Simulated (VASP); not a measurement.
# SnAs (Fm-3m) in VASP: notebook, part 2 of 2

VASP 6.6.1. The steps go on from the part before.

## 4. Single point, PBE

This run uses another cell than the first one, of 23.81 Å³/atom, 0.974 times its volume.

INCAR reads:

```
SYSTEM = SnAs
PREC = Accurate ; ENCUT = 520
EDIFF = 1E-6 ; ISMEAR = 0
SIGMA = 0.1 ; LREAL = .FALSE.
LASPH = .TRUE. ; NELM = 100
ALGO = Normal ; ISIF = 2
LWAVE = .FALSE. ; LCHARG = .FALSE.
GGA = PE ; NBANDS = 16
```

KPOINTS reads:

```
Automatic mesh
0
G
  6 6 6
  0 0 0
```

POSCAR reads:

```
SnAs
1.0
    0.0000000000      2.8768708700      2.8768708700
    2.8768708700      0.0000000000      2.8768708700
    2.8768708700      2.8768708700      0.0000000000
Sn As
1 1
Direct
    0.5000000000      0.5000000000      0.5000000000
    0.0000000000      0.0000000000      0.0000000000
```

Potentials or basis: VASP PAW PBE potentials, release 64 (Sn_d, As).

Command:

```console
> cat potpaw_PBE.64/Sn_d/POTCAR potpaw_PBE.64/As/POTCAR > POTCAR
> mpirun -np 1 vasp_std > vasp.out
```

OUTCAR:

```text
SYSTEM = SnAs
   PREC = Accurate
   ENCUT = 520
   EDIFF = 1E-6
   ISMEAR = 0
   LREAL = .FALSE.
   LASPH = .TRUE.
   NELM = 100
   ISIF = 2
   GGA = PE

 ion  position               nearest neighbor table
   1  0.500  0.500  0.500-   2 2.88   2 2.88   2 2.88   2 2.88   2 2.88   2 2.88
   2  0.000  0.000  0.000-   1 2.88   1 2.88   1 2.88   1 2.88   1 2.88   1 2.88

  LATTYP: Found a face centered cubic cell.
 ALAT       =     5.7537417400

  Lattice vectors:

 A1 = (   0.0000000000,   2.8768708700,   2.8768708700)
 A2 = (   2.8768708700,   0.0000000000,   2.8768708700)
 A3 = (   2.8768708700,   2.8768708700,   0.0000000000)

Analysis of symmetry for initial positions (statically):
=====================================================================
 Subroutine PRICEL returns:
 Original cell was already a primitive cell.

 Routine SETGRP: Setting up the symmetry group for a
 face centered cubic supercell.

 Subroutine GETGRP returns: Found 48 space group operations
 (whereof 48 operations were pure point group operations)
 out of a pool of 48 trial point group operations.

The static configuration has the point symmetry O_h .

Analysis of symmetry for dynamics (positions and initial velocities):
=====================================================================
 Subroutine PRICEL returns:
 Original cell was already a primitive cell.

 Routine SETGRP: Setting up the symmetry group for a
 face centered cubic supercell.

 Subroutine GETGRP returns: Found 48 space group operations
 (whereof 48 operations were pure point group operations)
 out of a pool of 48 trial point group operations.

The dynamic configuration has the point symmetry O_h .

 Subroutine INISYM returns: Found 48 space group operations
 (whereof 48 operations are pure point group operations),
 and found     1 'primitive' translations

----------------------------------------------------------------------------------------

                                     Primitive cell

  volume of cell :      47.6202
[... 101 lines left out ...]
  volume/ion in A,a.u.               =      23.81       160.68
  Fermi-wavevector in a.u.,A,eV,Ry     =   1.205209  2.277515 19.762850  1.452528
  Thomas-Fermi vector in A             =   2.340912
   LORBIT       =      0    0 simple, 1 ext, 2 COOP (PROOUT), +10 PAW based schemes
   GGA     = PE    functional components
   LHFCALC =     F    Hartree Fock is set to
   AEXX    =    0.0000 exact exchange contribution
   IVDW    =     0    specifies the selected vdW correction
   LEPSILON=     F    determine dielectric tensor
   LRPA    =     F    only Hartree local field effects (RPA)
 non-spin polarized calculation
 Gauss-broadening in eV      SIGMA  =   0.10
  energy-cutoff  :      520.00
  volume of cell :       47.62
 maximum number of plane-waves:      1303
   NGX = 15   NGY = 15   NGZ = 15

 number of electron      18.9999989 magnetization

 Free energy of the ion-electron system (eV)
  ---------------------------------------------------
  ext. energy  EPLUGINS =         0.00000000
  ---------------------------------------------------
  free energy    TOTEN  =        -8.58720859 eV

  energy without entropy =       -8.58219597  energy(sigma->0) =       -8.58470228

 E-fermi :   6.5788     XC(G=0): -10.2447

 val. band max:        6.4931251806   @ k =  -0.1667   0.1667   0.0000
 cond. band min:       6.6552329941   @ k =   0.5000   0.3333   0.1667
 fundamental gap:      0.1621078135
 Fermi energy:         6.5788187016

 k-point     1 :       0.0000    0.0000    0.0000
  band No.  band energies     occupation
      1     -14.6748      2.00000
      2     -14.6748      2.00000
      3     -14.6657      2.00000
      4     -14.6657      2.00000
      5     -14.6657      2.00000
      6      -6.1862      2.00000
[... 281 lines left out ...]
      3     -14.6675      2.00000
      4     -14.6461      2.00000
      5     -14.6351      2.00000
      6      -3.4991      2.00000
[... 8 lines left out ...]
     15      16.7399      0.00000
     16      19.7213      0.00000

------------------------ aborting loop because EDIFF is reached ----------------------------------------

  FORCE on cell =-STRESS in cart. coord.  units (eV):
  Direction    XX          YY          ZZ          XY          YZ          ZX
  --------------------------------------------------------------------------------------
  -------------------------------------------------------------------------------------
  Total        0.4775465      0.4775465      0.4775465     -0.0000000     -0.0000000      0.0000000
  in kB       16.0670136     16.0670136     16.0670136     -0.0000000     -0.0000000      0.0000000
  external PRESSURE =      16.0670136 kB  Pullay stress =       0.0000000 kB

 VOLUME and BASIS-vectors are now :
 -----------------------------------------------------------------------------
  energy-cutoff  :      520.00
  volume of cell :       47.62
      direct lattice vectors                 reciprocal lattice vectors
     0.000000000  2.876870870  2.876870870    -0.173799945  0.173799945  0.173799945
     2.876870870  0.000000000  2.876870870     0.173799945 -0.173799945  0.173799945
     2.876870870  2.876870870  0.000000000     0.173799945  0.173799945 -0.173799945

 POSITION                                       TOTAL-FORCE (eV/Angst)
 -----------------------------------------------------------------------------------
      2.87687      2.87687      2.87687        -0.000000     -0.000000      0.000000
      0.00000      0.00000      0.00000         0.000000      0.000000     -0.000000
 -----------------------------------------------------------------------------------
    total drift:                                0.000000      0.000000      0.000000

  FREE ENERGIE OF THE ION-ELECTRON SYSTEM (eV)
  ---------------------------------------------------
  free  energy   TOTEN  =        -8.5872085911 eV

  energy  without entropy=       -8.5821959729  energy(sigma->0) =       -8.58470228
```

stdout:

```text
POSCAR found type information on POSCAR SnAs
 POSCAR found :  2 types and       2 ions
 scaLAPACK will be used
 LDA part: xc-table for (Slater+PW92), standard interpolation
 POSCAR, INCAR and KPOINTS ok, starting setup
 FFT: planning ... GRIDC
 FFT: planning ... GRID_SOFT
 FFT: planning ... GRID
 WAVECAR not read
 entering main loop
```

It took 6.6 s on 1 thread of Intel Xeon 6975P-C (Granite Rapids), shared host; peak memory 0.16 GiB.

Results:

```yaml
Free_energy: -8.5872 eV
Pressure: 1.6 GPa
Band_gap_on_the_k_mesh: none (metal or under the smearing width)
```

## 5. Overview

```csv
task,cell,k mesh,cutoff (eV),gap on the mesh (eV),pressure (GPa)
single point,"Fm-3m, 24.44 Å³/atom",16 × 16 × 16,520,none,0.0
relaxation of cell and atoms,relaxed,16 × 16 × 16,600,none,0.0
single point,"Fm-3m, 23.81 Å³/atom",6 × 6 × 6,520,none,1.6
```

Alike in all rows: level PBE; potentials or basis VASP PAW PBE potentials, release 64 (Sn_d, As); no spin polarisation; smearing gaussian 0.1 eV.

Total energies depend on the potentials used, so only differences within one code and one set of settings carry meaning.
